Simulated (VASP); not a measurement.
# Li3Pb (Fm-3m) in VASP: notebook

Runs on Li3Pb. Level: PBE. Tasks: single point.

Everything below comes from runs of VASP 6.6.1. Logs are shortened: lines on timing, memory, paths and dates and some standing lists are left out, and cuts for length are marked.

### 1 Starting point

Symmetry: Fm-3m, No. 225, cubic system. Conventional cell: a = 6.687 Å, b = 6.687 Å, c = 6.687 Å, α = 90.00°, β = 90.00°, γ = 90.00°. Around Li (site symmetry m-3m) lie 8 Li at 2.90 Å. Li (site symmetry -43m) is surrounded by 4 Li at 2.90 Å and 4 Pb at 2.90 Å. Pb (site symmetry m-3m) is surrounded by 8 Li at 2.90 Å.

### 2 Single point, PBE ((1 0 0) slab, atoms relaxed)

Input file INCAR:

```
ALGO = Fast
DIPOL = 0.5 0.5 0.500
EDIFF = 1E-6
ENCUT = 520
GGA = PE
IDIPOL = 3
ISIF = 2
ISMEAR = 0
LASPH = T
LCHARG = F
LDIPOL = T
LREAL = F
LWAVE = F
NBANDS = 56
NELM = 100
PREC = Accurate
SIGMA = 0.1
```

Input file KPOINTS:

```
k-points
0
Gamma
  7 7 1
```

Input file POSCAR:

```
Li5Pb2
1.0
    4.7387871303      0.0000000000      0.0000000000
    0.0000000000      4.7387871303      0.0000000000
    0.0000000000      0.0000000000     25.0524855432
Li Pb
10 4
Direct
    0.0000000000      0.0000000000      0.2911790414
    0.0000000000      0.5000000000      0.3667410776
    0.5000000000      0.0000000000      0.3667410776
    0.5000000000      0.5000000000      0.4321601084
    0.5000000000      0.0000000000      0.4999999954
    0.0000000000      0.5000000000      0.4999999954
    0.0000000000      0.0000000000      0.5678398867
    0.0000000000      0.5000000000      0.6332589236
    0.5000000000      0.0000000000      0.6332589236
    0.5000000000      0.5000000000      0.7088209666
    0.5000000000      0.5000000000      0.2975958201
    0.0000000000      0.0000000000      0.4324177927
    0.5000000000      0.5000000000      0.5675822030
    0.0000000000      0.0000000000      0.7024041879
```

Potentials or basis: VASP PAW PBE potentials, release 64 (Li_sv, Pb_d).

Run with:

```bash
cat potpaw_PBE.64/Li_sv/POTCAR potpaw_PBE.64/Pb_d/POTCAR > POTCAR
mpirun -np 1 vasp_std > vasp.out
```

OUTCAR:

```text
EDIFF = 1E-6
   ENCUT = 520
   GGA = PE
   ISIF = 2
   ISMEAR = 0
   LASPH = T
   LREAL = F
   NELM = 100
   PREC = Accurate

 ion  position               nearest neighbor table
   1  0.000  0.000  0.291-  11 3.35  11 3.35  11 3.35  11 3.35
   2  0.000  0.500  0.367-  12 2.88  12 2.88  11 2.94  11 2.94
   3  0.500  0.000  0.367-  12 2.88  12 2.88  11 2.94  11 2.94
   4  0.500  0.500  0.432-  12 3.35  12 3.35  12 3.35  12 3.35  11 3.37
   5  0.500  0.000  0.500-  12 2.91  12 2.91  13 2.91  13 2.91
   6  0.000  0.500  0.500-  12 2.91  12 2.91  13 2.91  13 2.91
   7  0.000  0.000  0.568-  13 3.35  13 3.35  13 3.35  13 3.35  14 3.37
   8  0.000  0.500  0.633-  13 2.88  13 2.88  14 2.94  14 2.94
   9  0.500  0.000  0.633-  13 2.88  13 2.88  14 2.94  14 2.94
  10  0.500  0.500  0.709-  14 3.35  14 3.35  14 3.35  14 3.35
  11  0.500  0.500  0.298-   2 2.94   3 2.94   3 2.94   2 2.94   1 3.35   1 3.35   1 3.35   1 3.35
                             4 3.37
  12  0.000  0.000  0.432-   2 2.88   3 2.88   2 2.88   3 2.88   5 2.91   6 2.91   6 2.91   5 2.91
                             4 3.35   4 3.35   4 3.35   4 3.35
  13  0.500  0.500  0.568-   8 2.88   9 2.88   9 2.88   8 2.88   5 2.91   5 2.91   6 2.91   6 2.91
                             7 3.35   7 3.35   7 3.35   7 3.35
  14  0.000  0.000  0.702-   8 2.94   9 2.94   8 2.94   9 2.94  10 3.35  10 3.35  10 3.35  10 3.35
                             7 3.37

  LATTYP: Found a simple tetragonal cell.
 ALAT       =     4.7387871303
 C/A-ratio  =     5.2866872586

  Lattice vectors:

 A1 = (   4.7387871303,   0.0000000000,   0.0000000000)
 A2 = (   0.0000000000,   4.7387871303,   0.0000000000)
 A3 = (   0.0000000000,   0.0000000000,  25.0524855432)

Analysis of symmetry for initial positions (statically):
=====================================================================
 Subroutine PRICEL returns:
 Original cell was already a primitive cell.

 Routine SETGRP: Setting up the symmetry group for a
 simple tetragonal supercell.

 Subroutine GETGRP returns: Found 16 space group operations
 (whereof  8 operations were pure point group operations)
 out of a pool of 16 trial point group operations.

The static configuration has the point symmetry C_4v.
 The point group associated with its full space group is D_4h.

Analysis of symmetry for dynamics (positions and initial velocities):
=====================================================================
 Subroutine PRICEL returns:
 Original cell was already a primitive cell.

 Routine SETGRP: Setting up the symmetry group for a
 simple tetragonal supercell.

 Subroutine GETGRP returns: Found 16 space group operations
 (whereof  8 operations were pure point group operations)
 out of a pool of 16 trial point group operations.

The dynamic configuration has the point symmetry C_4v.
 The point group associated with its full space group is D_4h.

 Subroutine INISYM returns: Found 16 space group operations
 (whereof  8 operations are pure point group operations),
 and found     1 'primitive' translations

----------------------------------------------------------------------------------------

                                     Primitive cell

  volume of cell :     562.5812

  direct lattice vectors                    reciprocal lattice vectors
     4.738787130  0.000000000  0.000000000     0.211024461  0.000000000  0.000000000
     0.000000000  4.738787130  0.000000000     0.000000000  0.211024461  0.000000000
     0.000000000  0.000000000 25.052485543     0.000000000  0.000000000  0.039916199

  length of vectors
     4.738787130  4.738787130 25.052485543     0.211024461  0.211024461  0.039916199

  position of ions in fractional coordinates (direct lattice)
     0.000000000  0.000000000  0.291179041
     0.000000000  0.500000000  0.366741078
     0.500000000  0.000000000  0.366741078
     0.500000000  0.500000000  0.432160108
     0.500000000  0.000000000  0.499999995
     0.000000000  0.500000000  0.499999995
     0.000000000  0.000000000  0.567839887
     0.000000000  0.500000000  0.633258924
     0.500000000  0.000000000  0.633258924
     0.500000000  0.500000000  0.708820967
     0.500000000  0.500000000  0.297595820
     0.000000000  0.000000000  0.432417793
     0.500000000  0.500000000  0.567582203
[... 46 lines left out ...]
            Coordinates               Weight
  0.000000  0.000000  0.000000      1.000000
  0.142857  0.000000  0.000000      4.000000
  0.285714  0.000000  0.000000      4.000000
  0.428571  0.000000  0.000000      4.000000
  0.142857  0.142857  0.000000      4.000000
  0.285714  0.142857  0.000000      8.000000
  0.428571  0.142857  0.000000      8.000000
  0.285714  0.285714  0.000000      4.000000
  0.428571  0.285714  0.000000      8.000000
  0.428571  0.428571  0.000000      4.000000
   k-points           NKPTS =     10   k-points in BZ     NKDIM =     10   number of bands    NBANDS=     56
   number of dos      NEDOS =    301   number of ions     NIONS =     14
   total plane-waves  NPLWV = 248832
   dimension x,y,z NGX =    36 NGY =   36 NGZ =  192
   dimension x,y,z NGXF=    72 NGYF=   72 NGZF=  384
   ions per type =              10   4
   NGX,Y,Z   is equivalent  to a cutoff of  12.63, 12.63, 12.74 a.u.
   NGXF,Y,Z  is equivalent  to a cutoff of  25.26, 25.26, 25.48 a.u.
 SYSTEM =  unknown system
   PREC   = accura    normal or accurate (medium, high low for compatibility)
   ISTART =      0    job   : 0-new  1-cont  2-samecut
   ICHARG =      2    charge: 1-file 2-atom 10-const
   ISPIN  =      1    spin polarized calculation?
   LNONCOLLINEAR =      F non collinear calculations
   LSORBIT =      F    spin-orbit coupling
   LASPH  =      T    aspherical Exc in radial PAW
   ENCUT  =  520.0 eV  38.22 Ry    6.18 a.u.   8.81  8.81 46.58*2*pi/ulx,y,z
   NELM   =    100;   NELMIN=  2; NELMDL= -5     # of ELM steps
   EDIFF  = 0.1E-05   stopping-criterion for ELM
   LREAL  =      F    real-space projection
   EDIFFG = 0.1E-04   stopping-criterion for IOM
   NSW    =      0    number of steps for IOM
   IBRION =     -1    ionic relax: 0-MD 1-quasi-New 2-CG
   NFREE  =      0    steps in history (QN), initial steepest desc. (CG)
   ISIF   =      2    stress and relaxation
   ISYM   =      2    0-nonsym 1-usesym 2-fastsym
   POTIM  = 0.5000    time-step for ionic-motion
   TEBEG  =    0.0;   TEEND  =   0.0 temperature during run
   PSTRESS=    0.0 pullay stress
   NELECT =      86.0000    total number of electrons
   NUPDOWN=      -1.0000    fix difference up-down
   EMIN   =  10.00;   EMAX   =-10.00  energy-range for DOS
   EFERMI =   0.00;   METHOD = LEGACY
   ISMEAR =     0;   SIGMA  =   0.10  broadening in eV -4-tet -1-fermi 0-gaus
   EFERMI_NEDOS =   21; number of points for ismear=-14 and -15
   IALGO  =     68    algorithm
   IMIX   =      4    mixing-type and parameters
     AMIX     =   0.40;   BMIX     =  1.00
     AMIX_MAG =   1.60;   BMIX_MAG =  1.00
  volume/ion in A,a.u.               =      40.18       271.18
  Fermi-wavevector in a.u.,A,eV,Ry     =   0.875345  1.654162 10.425176  0.766229
  Thomas-Fermi vector in A             =   1.995003
   LORBIT       =      0    0 simple, 1 ext, 2 COOP (PROOUT), +10 PAW based schemes
   GGA     = PE    functional components
   LHFCALC =     F    Hartree Fock is set to
   AEXX    =    0.0000 exact exchange contribution
   IVDW    =     0    specifies the selected vdW correction
   LEPSILON=     F    determine dielectric tensor
   LRPA    =     F    only Hartree local field effects (RPA)
 non-spin polarized calculation
 RMM-DIIS sequential band-by-band and
 Gauss-broadening in eV      SIGMA  =   0.10
  energy-cutoff  :      520.00
  volume of cell :      562.58
 maximum number of plane-waves:     15186
 NGX is ok and might be reduce to    36
   NGX = 17   NGY = 17   NGZ = 93

 dipolmoment           0.000000      0.000000     -0.000000 electrons x Angstroem

 number of electron      85.9999895 magnetization

 dipolmoment           0.000000      0.000000      0.000005 electrons x Angstroem

 Free energy of the ion-electron system (eV)
  ---------------------------------------------------
  ext. energy  EPLUGINS =         0.00000000
  ---------------------------------------------------
  free energy    TOTEN  =       -35.70796041 eV

  energy without entropy =      -35.65286959  energy(sigma->0) =      -35.68041500

 E-fermi :  -0.1463     XC(G=0):  -4.9863

 val. band max:       -0.1628886126   @ k =   0.2857   0.1429   0.0000
 cond. band min:      -0.1452540704   @ k =   0.1429   0.1429   0.0000
 fundamental gap:      0.0176345423
 Fermi energy:        -0.1463341179

 k-point     1 :       0.0000    0.0000    0.0000
  band No.  band energies     occupation
      1     -47.2789      2.00000
      2     -47.2788      2.00000
      3     -46.5246      2.00000
      4     -46.5241      2.00000
      5     -46.2650      2.00000
      6     -46.2610      2.00000
[... 569 lines left out ...]
     54       4.0326      0.00000
     55       4.5910      0.00000
 [bands above 55 left out]

------------------------ aborting loop because EDIFF is reached ----------------------------------------

 vacuum level on the upper side and lower side of the slab       (xc-potential included)        -0.032        -0.032

  FORCE on cell =-STRESS in cart. coord.  units (eV):
  Direction    XX          YY          ZZ          XY          YZ          ZX
  --------------------------------------------------------------------------------------
  -------------------------------------------------------------------------------------
  Total       -3.1869353     -3.1869353     -0.1785328      0.0000000      0.0000000     -0.0000000
  in kB       -9.0760861     -9.0760861     -0.5084442      0.0000000      0.0000000     -0.0000000
  external PRESSURE =      -6.2202054 kB  Pullay stress =       0.0000000 kB

 VOLUME and BASIS-vectors are now :
 -----------------------------------------------------------------------------
  energy-cutoff  :      520.00
  volume of cell :      562.58
      direct lattice vectors                 reciprocal lattice vectors
     4.738787130  0.000000000  0.000000000     0.211024461  0.000000000  0.000000000
     0.000000000  4.738787130  0.000000000     0.000000000  0.211024461  0.000000000
     0.000000000  0.000000000 25.052485543     0.000000000  0.000000000  0.039916199

 POSITION                                       TOTAL-FORCE (eV/Angst)
 -----------------------------------------------------------------------------------
      0.00000      0.00000      7.29476        -0.000000      0.000000     -0.007707
      0.00000      2.36939      9.18778        -0.000000     -0.000000     -0.000075
      2.36939      0.00000      9.18778        -0.000000      0.000000     -0.000075
      2.36939      2.36939     10.82668         0.000000     -0.000000     -0.017146
      2.36939      0.00000     12.52624        -0.000000     -0.000000      0.000000
      0.00000      2.36939     12.52624        -0.000000      0.000000      0.000000
      0.00000      0.00000     14.22580         0.000000     -0.000000      0.017146
      0.00000      2.36939     15.86471        -0.000000     -0.000000      0.000075
      2.36939      0.00000     15.86471        -0.000000      0.000000      0.000075
      2.36939      2.36939     17.75773        -0.000000     -0.000000      0.007707
      2.36939      2.36939      7.45551        -0.000000     -0.000000      0.007281
      0.00000      0.00000     10.83314         0.000000      0.000000      0.000583
      2.36939      2.36939     14.21934        -0.000000     -0.000000     -0.000583
      0.00000      0.00000     17.59697        -0.000000     -0.000000     -0.007281
 -----------------------------------------------------------------------------------
    total drift:                                0.000000      0.000000      0.000985

  FREE ENERGIE OF THE ION-ELECTRON SYSTEM (eV)
  ---------------------------------------------------
  free  energy   TOTEN  =       -35.7079604057 eV

  energy  without entropy=      -35.6528695908  energy(sigma->0) =      -35.68041500

 vacuum level on the upper side and lower side of the slab         3.781         3.781
```

It took 25 min on 1 thread of AMD EPYC 9R14 (Zen 4), shared host; peak memory 0.65 GiB.

What came out:

```yaml
Free_energy: -35.7080 eV
Largest_force: 0.017 eV/Å
Band_gap_on_the_k_mesh: none (metal or under the smearing width)
```

Forces in eV/Å, atoms in the order of the input:
```
Li   0.000  0.000 -0.008
Li   0.000  0.000  0.000
Li   0.000  0.000  0.000
Li   0.000  0.000 -0.017
Li   0.000  0.000  0.000
Li   0.000  0.000  0.000
Li   0.000  0.000  0.017
Li   0.000  0.000  0.000
Li   0.000  0.000  0.000
Li   0.000  0.000  0.008
Pb   0.000  0.000  0.007
Pb   0.000  0.000  0.001
Pb   0.000  0.000 -0.001
Pb   0.000  0.000 -0.007
```

Levels at points of the mesh, in eV from the Fermi level:
| k point | band 37 | band 38 | band 39 | band 40 | band 41 | band 42 | band 43 | band 44 | band 45 | band 46 |
| --- | --- | --- | --- | --- | --- | --- | --- | --- | --- | --- |
| (0.00, 0.00, 0.00) | -1.09 | -1.09 | -0.42 | -0.42 | -0.22 | 0.54 | 0.54 | 0.67 | 1.20 | 1.20 |

Caveat: the cutoff is under 1.25 times the usual one of these potentials, so pressure, stress and relaxed cells hold a basis-set (Pulay) error. Spin-orbit coupling is left out, which matters for the levels of Pb.

### 3 Single point, PBE

Input file INCAR:

```
PREC = Accurate
ENCUT = 520
EDIFF = 1E-6
ISMEAR = 0
SIGMA = 0.1
LREAL = F
LASPH = T
NELM = 100
ALGO = Normal
ISIF = 2
LWAVE = F
LCHARG = F
GGA = PE
NBANDS = 20
```

Input file KPOINTS:

```
Automatic mesh
0
Gamma
  6 6 6
```

Input file POSCAR:

```
Li3Pb
1.0
    0.0000000000      3.3435000000      3.3435000000
    3.3435000000      0.0000000000      3.3435000000
    3.3435000000      3.3435000000      0.0000000000
Li Pb
3 1
Direct
    0.5000000000      0.5000000000      0.5000000000
    0.2500000000      0.2500000000      0.2500000000
    0.7500000000      0.7500000000      0.7500000000
    0.0000000000      0.0000000000      0.0000000000
```

Potentials or basis: VASP PAW PBE potentials, release 64 (Li_sv, Pb_d).

Run with:

```bash
cat potpaw_PBE.64/Li_sv/POTCAR potpaw_PBE.64/Pb_d/POTCAR > POTCAR
mpirun -np 1 vasp_std > vasp.out
```

It took 16 s on 1 thread of AMD EPYC 9R14 (Zen 4), shared host; peak memory 0.17 GiB.

Results (log left out):

```
Free energy            : -10.6030 eV
Band gap on the k mesh : none (metal or under the smearing width)
```

Levels at points of the mesh, in eV from the Fermi level:
```csv
k point,band 7,band 8,band 9,band 10,band 11,band 12,band 13,band 14,band 15,band 16
"(0.00, 0.00, 0.00)",-16.09,-16.09,-8.71,1.41,1.41,1.41,2.45,3.61,3.61,3.61
"(0.50, 0.00, 0.00)",-16.09,-16.09,-8.02,-3.02,0.61,0.61,2.70,2.78,2.78,6.02
"(0.50, 0.50, 0.00)",-16.10,-16.08,-7.75,-2.50,-1.20,-1.20,1.19,3.61,7.85,7.85
```

Caveat: the cutoff is under 1.25 times the usual one of these potentials, so pressure, stress and relaxed cells hold a basis-set (Pulay) error. Spin-orbit coupling is left out, which matters for the levels of Pb.
